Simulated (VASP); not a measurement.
# NaAl15HO24 (a cell with a defect) in VASP: further runs

NaAl15HO24 (a cell with a defect) is run at these levels: PBE, LDA; tasks: single point.

All numbers are computed with VASP 6.6.1; they aren't measurements. Logs are shortened: lines on timing, memory, paths and dates and some standing lists are left out, and cuts for length are marked.

### 1 The cell of the first run

The cell holds a defect, 41 atoms: a = 5.181 Å, b = 10.361 Å, c = 10.361 Å, α = 55.29°, β = 55.29°, γ = 55.29°.

### 2 Single point, PBE

The input, INCAR:

```
SYSTEM = NaAl15HO24
  PREC = Accurate
  ENCUT = 520
  EDIFF = 1E-6
  ISMEAR = -1
  SIGMA = 0.01
  LREAL = Auto
  LASPH = .True.
  NELM = 120
  ALGO = Normal
  ISIF = 2
  LWAVE = .False.
  LCHARG = .True.
  GGA = PE
  LELF = .True.
  LVHAR = .True.
  NELECT = 196.0
  NBANDS = 124
  GGA_COMPAT = .False.
```

The input, KPOINTS:

```
Automatic mesh
0
Gamma
  1 1 1
  0.25 0.25 0.25
```

The input, POSCAR:

```
NaAl15HO24
1.0
    2.4039417600      1.3879164200      4.3742070900
   -4.8078835200      2.7758328500      8.7484141900
    0.0000000000     -5.5516656900      8.7484141900
Al Na O H
15 1 24 1
Direct
    0.6800555673      0.3356595284      0.3246060265
    0.1488431779      0.0753525716      0.0740468542
    0.3530803153      0.1758634880      0.1745543450
    0.6498280615      0.3192515673      0.8296931607
    0.8441114985      0.4249365468      0.9342905423
    0.1336241982      0.0638109157      0.5864788121
    0.3637610177      0.1662518622      0.6784329492
    0.6424394373      0.8312606616      0.3255018319
    0.8613707853      0.9245328497      0.4280240659
    0.1513715501      0.5712224100      0.0789896141
    0.3490869982      0.6820960272      0.1767712794
    0.6512235660      0.8224241542      0.8265551951
    0.8476675692      0.9244783755      0.9320599764
    0.1467119200      0.5708348510      0.5747670597
    0.3554216507      0.6734564264      0.6814603924
    0.8595652043      0.4419194429      0.4380068902
    0.4418623180      0.0315388439      0.3778421617
    0.9459555841      0.1277307172      0.2810095794
    0.0759517870      0.3741030438      0.2095769091
    0.7524864020      0.2213117114      0.0287002267
    0.3121774494      0.2593955022      0.4597668504
    0.5577004606      0.4735917425      0.1285446610
    0.4473013012      0.0249062995      0.8776627599
    0.9473580116      0.1229302344      0.7771114813
    0.0538835132      0.3709378319      0.7151192743
    0.7556765785      0.2072016549      0.5354942440
    0.2489154997      0.2754777841      0.9713441425
    0.4872069980      0.4748881457      0.6598286296
    0.4118475050      0.5325062289      0.3763461805
    0.9484333293      0.6589166362      0.2493202718
    0.0577108721      0.8817145930      0.2234521517
    0.7504646121      0.7220901944      0.0311828623
    0.2520698988      0.7766685797      0.4752791658
    0.5551858562      0.9770754783      0.1253045335
    0.4494840799      0.5271146845      0.8794815857
    0.9279980514      0.6229928832      0.7844002635
    0.0548295267      0.8673474232      0.7286364544
    0.7499901003      0.7200465005      0.5275841503
    0.2530050499      0.7806703631      0.9669369761
    0.5554470099      0.9617452088      0.6315425388
    0.4153764335      0.2054673406      0.3787903679
```

Potentials or basis: VASP PAW PBE potentials, release 64 (Al, Na_pv, O, H).

Run with:

```sh
$ cat potpaw_PBE.64/Al/POTCAR potpaw_PBE.64/Na_pv/POTCAR potpaw_PBE.64/O/POTCAR potpaw_PBE.64/H/POTCAR > POTCAR
$ mpirun -np 1 vasp_std > vasp.out
```

OUTCAR:

```text
SYSTEM = NaAl15HO24
   PREC = Accurate
   ENCUT = 520
   EDIFF = 1E-6
   ISMEAR = -1
   LREAL = Auto
   LASPH = .True.
   NELM = 120
   ISIF = 2
   GGA = PE
   NELECT = 196.0

 ion  position               nearest neighbor table
   1  0.680  0.336  0.325-  19 1.84  29 1.88  21 1.91  22 1.92  18 1.94  26 1.94  41 2.09  16 2.71
                             3 2.74  11 2.81   7 2.88   5 3.26  10 3.32
   2  0.149  0.075  0.074-  31 1.83  20 1.86  23 1.87  27 1.95  34 1.99  18 2.03   3 2.65  13 2.80
                             5 2.80   9 2.83  11 3.21   7 3.24   3 3.26
   3  0.353  0.176  0.175-  19 1.82  20 1.88  17 1.90  34 1.93  18 1.96  27 1.99   2 2.65   1 2.74
                             4 2.76   8 2.77  10 3.25   2 3.26   6 3.35
   4  0.650  0.319  0.830-  28 1.82  27 1.88  24 1.88  25 1.95  20 1.95  35 2.02   5 2.69   3 2.76
                            15 2.83   7 2.86  13 3.23   5 3.29
   5  0.844  0.425  0.934-  22 1.85  36 1.85  27 1.87  35 1.95  20 1.97  25 2.14   4 2.69  10 2.77
                             2 2.80  14 2.87  12 3.25   1 3.26   4 3.29
   6  0.134  0.064  0.586-  26 1.81  37 1.82  17 1.90  24 1.93  40 2.02  41 2.04  21 2.10   7 2.71
                            13 2.76   9 2.91  16 3.00   7 3.15  15 3.18   3 3.35
   7  0.364  0.166  0.678-  26 1.83  23 1.86  25 1.89  40 1.98  24 1.99  21 2.01   6 2.71  12 2.76
                             4 2.86   1 2.88   6 3.15   2 3.24  14 3.30
   8  0.642  0.831  0.326-  30 1.81  34 1.87  33 1.88  17 1.97  38 1.97  31 2.02   9 2.67   3 2.77
                            11 2.83  15 2.85   9 3.20  13 3.23
   9  0.861  0.925  0.428-  33 1.85  40 1.88  18 1.89  31 1.96  17 2.03  38 2.03   8 2.67  14 2.82
                             2 2.83   6 2.91   8 3.20  12 3.25
  10  0.151  0.571  0.079-  19 1.82  35 1.87  32 1.90  30 1.92  22 1.98  39 2.02  11 2.69   5 2.77
                            13 2.83  16 2.85   3 3.25  15 3.25  11 3.27   1 3.32
  11  0.349  0.682  0.177-  29 1.82  32 1.86  30 1.88  31 1.88  22 2.01  39 2.04  10 2.69  12 2.80
                             1 2.81   8 2.83   2 3.21  14 3.24  10 3.27
  12  0.651  0.822  0.827-  40 1.85  39 1.86  36 1.86  37 1.94  23 1.98  32 1.99  13 2.68   7 2.76
                            11 2.80  15 2.82   5 3.25   9 3.25  13 3.28
  13  0.848  0.924  0.932-  39 1.86  34 1.86  24 1.89  32 1.97  23 1.98  37 2.02  12 2.68   6 2.76
                             2 2.80  10 2.83   4 3.23   8 3.23  12 3.28
  14  0.147  0.571  0.575-  29 1.83  38 1.88  25 1.88  28 1.91  33 2.02  36 2.03  15 2.74   9 2.82
                            16 2.83   5 2.87  15 3.22  11 3.24   7 3.30
  15  0.355  0.673  0.681-  37 1.84  38 1.87  28 1.87  35 1.87  33 2.01  36 2.08  14 2.74  12 2.82
                             4 2.83   8 2.85   6 3.18  14 3.22  10 3.25
  16  0.860  0.442  0.438-  21 2.05  28 2.05  30 2.06  29 2.28  26 2.30  19 2.31   1 2.71  14 2.83
                            10 2.85   6 3.00
  17  0.442  0.032  0.378-   3 1.90   6 1.90   8 1.97   9 2.03
  18  0.946  0.128  0.281-   9 1.89   1 1.94   3 1.96   2 2.03
  19  0.076  0.374  0.210-   3 1.82  10 1.82   1 1.84  16 2.31
  20  0.752  0.221  0.029-   2 1.86   3 1.88   4 1.95   5 1.97
  21  0.312  0.259  0.460-  41 0.99   1 1.91   7 2.01  16 2.05   6 2.10
  22  0.558  0.474  0.129-   5 1.85   1 1.92  10 1.98  11 2.01
  23  0.447  0.025  0.878-   7 1.86   2 1.87  12 1.98  13 1.98
  24  0.947  0.123  0.777-   4 1.88  13 1.89   6 1.93   7 1.99
  25  0.054  0.371  0.715-  14 1.88   7 1.89   4 1.95   5 2.14
  26  0.756  0.207  0.535-   6 1.81   7 1.83   1 1.94  16 2.30
  27  0.249  0.275  0.971-   5 1.87   4 1.88   2 1.95   3 1.99
[... 11 lines left out ...]
  39  0.253  0.781  0.967-  12 1.86  13 1.86  10 2.02  11 2.04
  40  0.555  0.962  0.632-  12 1.85   9 1.88   7 1.98   6 2.02
  41  0.415  0.205  0.379-  21 0.99   6 2.04   1 2.09

  LATTYP: Found a base centered monoclinic cell.
 ALAT       =    14.1357249055
 B/A-ratio  =     0.6802457681
 C/A-ratio  =     0.3664920511
 COS(beta)  =    -0.1016821385

  Lattice vectors:

 A1 = (   7.2118252800,  -1.3879164300,  -4.3742071000)
 A2 = (   2.4039417600,   6.9395821100,  -4.3742071000)
 A3 = (   2.4039417600,   1.3879164200,   4.3742070900)

Analysis of symmetry for initial positions (statically):
=====================================================================
 Subroutine PRICEL returns:
 Original cell was already a primitive cell.

 Routine SETGRP: Setting up the symmetry group for a
 base centered monoclinic supercell.

 Subroutine GETGRP returns: Found  1 space group operations
 (whereof  1 operations were pure point group operations)
 out of a pool of  4 trial point group operations.

The static configuration has the point symmetry C_1 .

Analysis of symmetry for dynamics (positions and initial velocities):
=====================================================================
 Subroutine PRICEL returns:
 Original cell was already a primitive cell.

 Routine SETGRP: Setting up the symmetry group for a
 base centered monoclinic supercell.

 Subroutine GETGRP returns: Found  1 space group operations
 (whereof  1 operations were pure point group operations)
 out of a pool of  4 trial point group operations.

The dynamic configuration has the point symmetry C_1 .

 Subroutine INISYM returns: Found  1 space group operations
[... 117 lines left out ...]
    -0.000000000 -0.120084080  0.038102144     0.000000000  0.000000000  1.000000000

  Length of vectors
     0.251967932  0.125983966  0.125983966

  Shift w.r.t. Gamma in fractional coordinates (k-lattice)
     0.250000000  0.250000000  0.250000000

 Subroutine IBZKPT returns following result:
 ===========================================

 Found      1 irreducible k-points:

 Following reciprocal coordinates:
            Coordinates               Weight
  0.250000  0.250000  0.250000      2.000000
   k-points           NKPTS =      1   k-points in BZ     NKDIM =      1   number of bands    NBANDS=    124
   number of dos      NEDOS =    301   number of ions     NIONS =     41
   total plane-waves  NPLWV = 256000
   dimension x,y,z NGX =    40 NGY =   80 NGZ =   80
   dimension x,y,z NGXF=    80 NGYF=  160 NGZF=  160
   ions per type =              15   1  24   1
   NGX,Y,Z   is equivalent  to a cutoff of  12.84, 12.84, 12.84 a.u.
   NGXF,Y,Z  is equivalent  to a cutoff of  25.67, 25.67, 25.67 a.u.
 SYSTEM =  NaAl15HO24
   PREC   = accura    normal or accurate (medium, high low for compatibility)
   ISTART =      0    job   : 0-new  1-cont  2-samecut
   ICHARG =      2    charge: 1-file 2-atom 10-const
   ISPIN  =      1    spin polarized calculation?
   LNONCOLLINEAR =      F non collinear calculations
   LSORBIT =      F    spin-orbit coupling
   LASPH  =      T    aspherical Exc in radial PAW
   ENCUT  =  520.0 eV  38.22 Ry    6.18 a.u.   9.63 19.27 19.27*2*pi/ulx,y,z
   NELM   =    120;   NELMIN=  2; NELMDL= -5     # of ELM steps
   EDIFF  = 0.1E-05   stopping-criterion for ELM
   LREAL  =      T    real-space projection
   EDIFFG = 0.1E-04   stopping-criterion for IOM
   NSW    =      0    number of steps for IOM
   IBRION =     -1    ionic relax: 0-MD 1-quasi-New 2-CG
   NFREE  =      0    steps in history (QN), initial steepest desc. (CG)
   ISIF   =      2    stress and relaxation
   ISYM   =      2    0-nonsym 1-usesym 2-fastsym
   POTIM  = 0.5000    time-step for ionic-motion
   TEBEG  =    0.0;   TEEND  =   0.0 temperature during run
   PSTRESS=    0.0 pullay stress
   NELECT =     196.0000    total number of electrons
   NUPDOWN=      -1.0000    fix difference up-down
   EMIN   =  10.00;   EMAX   =-10.00  energy-range for DOS
   EFERMI =   0.00;   METHOD = LEGACY
   ISMEAR =    -1;   SIGMA  =   0.01  broadening in eV -4-tet -1-fermi 0-gaus
   EFERMI_NEDOS =   21; number of points for ismear=-14 and -15
   IALGO  =     38    algorithm
   IMIX   =      4    mixing-type and parameters
     AMIX     =   0.40;   BMIX     =  1.00
     AMIX_MAG =   1.60;   BMIX_MAG =  1.00
  volume/ion in A,a.u.               =       8.54        57.65
  Fermi-wavevector in a.u.,A,eV,Ry     =   1.349049  2.549332 24.761677  1.819932
  Thomas-Fermi vector in A             =   2.476667
   LORBIT       =      0    0 simple, 1 ext, 2 COOP (PROOUT), +10 PAW based schemes
   GGA     = PE    functional components
   LHFCALC =     F    Hartree Fock is set to
   AEXX    =    0.0000 exact exchange contribution
   IVDW    =     0    specifies the selected vdW correction
   LEPSILON=     F    determine dielectric tensor
   LRPA    =     F    only Hartree local field effects (RPA)
 non-spin polarized calculation
  energy-cutoff  :      520.00
  volume of cell :      350.27
 maximum number of plane-waves:      9444
 NGX is ok and might be reduce to    40
   NGX = 19   NGY = 39   NGZ = 39

 number of electron     195.9999997 magnetization

 Free energy of the ion-electron system (eV)
  ---------------------------------------------------
  ext. energy  EPLUGINS =         0.00000000
  ---------------------------------------------------
  free energy    TOTEN  =      -298.90663984 eV

  energy without entropy =     -298.89446374  energy(sigma->0) =     -298.90055179

 E-fermi :   5.6063     XC(G=0): -11.4982

 val. band max:        5.5832123526   @ k =   0.2500   0.2500   0.2500
 cond. band min:       5.6292906094   @ k =   0.2500   0.2500   0.2500
 fundamental gap:      0.0460782568
 Fermi energy:         5.6062516470

 k-point     1 :       0.2500    0.2500    0.2500
  band No.  band energies     occupation
      1     -14.4077      2.00000
      2     -14.2581      2.00000
      3     -14.1865      2.00000
      4     -13.5738      2.00000
      5     -13.0194      2.00000
      6     -12.4280      2.00000
[... 102 lines left out ...]
    109      15.4478      0.00000
    110      15.5665      0.00000
 [bands above 110 left out]

------------------------ aborting loop because EDIFF is reached ----------------------------------------

  FORCE on cell =-STRESS in cart. coord.  units (eV):
  Direction    XX          YY          ZZ          XY          YZ          ZX
  --------------------------------------------------------------------------------------
  -------------------------------------------------------------------------------------
  Total        4.9682906      4.9217654      2.4072332     -1.3494987      2.9614816     -0.5526330
  in kB       22.7258290     22.5130147     11.0111050     -6.1728427     13.5463339     -2.5278400
  external PRESSURE =      18.7499829 kB  Pullay stress =       0.0000000 kB

 VOLUME and BASIS-vectors are now :
 -----------------------------------------------------------------------------
  energy-cutoff  :      520.00
  volume of cell :      350.27
      direct lattice vectors                 reciprocal lattice vectors
     2.403941760  1.387916420  4.374207090     0.207991728  0.120084080  0.076204287
    -4.807883520  2.775832850  8.748414190    -0.103995864  0.060042040  0.038102144
     0.000000000 -5.551665690  8.748414190    -0.000000000 -0.120084080  0.038102144

 POSITION                                       TOTAL-FORCE (eV/Angst)
 -----------------------------------------------------------------------------------
      0.02100      0.07349      8.75098        -0.011993     -0.005008      0.001837
     -0.00448      0.00466      1.95808         0.001719      0.005493     -0.012709
      0.00325      0.00915      4.61005         0.009412      0.007020      0.007220
      0.02722     -2.81808     12.89393         0.008418     -0.000148     -0.011996
     -0.01385     -2.83576     15.58340         0.007907      0.000897      0.005571
      0.01443     -2.89335      6.27350        -0.007056     -0.013530     -0.001566
[... 33 lines left out ...]
     -3.28870     -0.06556     16.36838         0.001072      0.009556     -0.006089
      0.01068     -0.95607      6.92827         0.012556      0.028800     -0.046564
 -----------------------------------------------------------------------------------
    total drift:                                0.009842     -0.005786     -0.008298

  FREE ENERGIE OF THE ION-ELECTRON SYSTEM (eV)
  ---------------------------------------------------
  free  energy   TOTEN  =      -298.9066398379 eV

  energy  without entropy=     -298.8944637415  energy(sigma->0) =     -298.90055179
```

It took 6.7 min on 1 thread of Intel Xeon Platinum 8488C (Sapphire Rapids), shared host; peak memory 0.56 GiB.

What came out:

```
Free energy   : -298.9066 eV
Largest force : 0.063 eV/Å
```

Forces on the atoms (eV/Å):
```
Al  -0.012 -0.005  0.002
Al   0.002  0.005 -0.013
Al   0.009  0.007  0.007
Al   0.008  0.000 -0.012
Al   0.008  0.001  0.006
Al  -0.007 -0.014 -0.002
Al  -0.013  0.008 -0.002
Al  -0.001 -0.004 -0.011
Al   0.007  0.002  0.007
Al  -0.001 -0.006 -0.007
Al   0.004  0.007  0.017
Al   0.006 -0.006 -0.008
Al  -0.002 -0.001  0.010
Al   0.005  0.002 -0.007
Al  -0.005  0.000  0.014
Na  -0.001 -0.005 -0.015
O   -0.010 -0.004  0.009
O    0.003 -0.008 -0.008
O   -0.001  0.012  0.004
O    0.001 -0.006 -0.001
O    0.030 -0.025  0.049
O    0.003 -0.002  0.003
O    0.000 -0.001  0.004
O    0.000 -0.003  0.001
O   -0.004 -0.001  0.006
O    0.006  0.003 -0.007
O    0.001  0.001  0.001
O   -0.022 -0.027  0.005
O   -0.009  0.000  0.000
O   -0.014  0.031  0.001
O    0.004  0.001 -0.002
O    0.003  0.002 -0.001
O   -0.007  0.002  0.002
O   -0.002 -0.003  0.001
O   -0.005 -0.001 -0.002
O   -0.001  0.005  0.001
O    0.000 -0.001 -0.005
O    0.000 -0.001  0.001
O    0.002 -0.004  0.002
O    0.001  0.010 -0.006
H    0.013  0.029 -0.047
```

Caveat: the k points lie up to 1.22 Å⁻¹ apart; the cell carries a net charge on a neutralising background, which shifts energy and pressure; the cell is charged against a uniform background, so pressure and absolute levels hang on convention.

(Continued in part 2 of 2.)
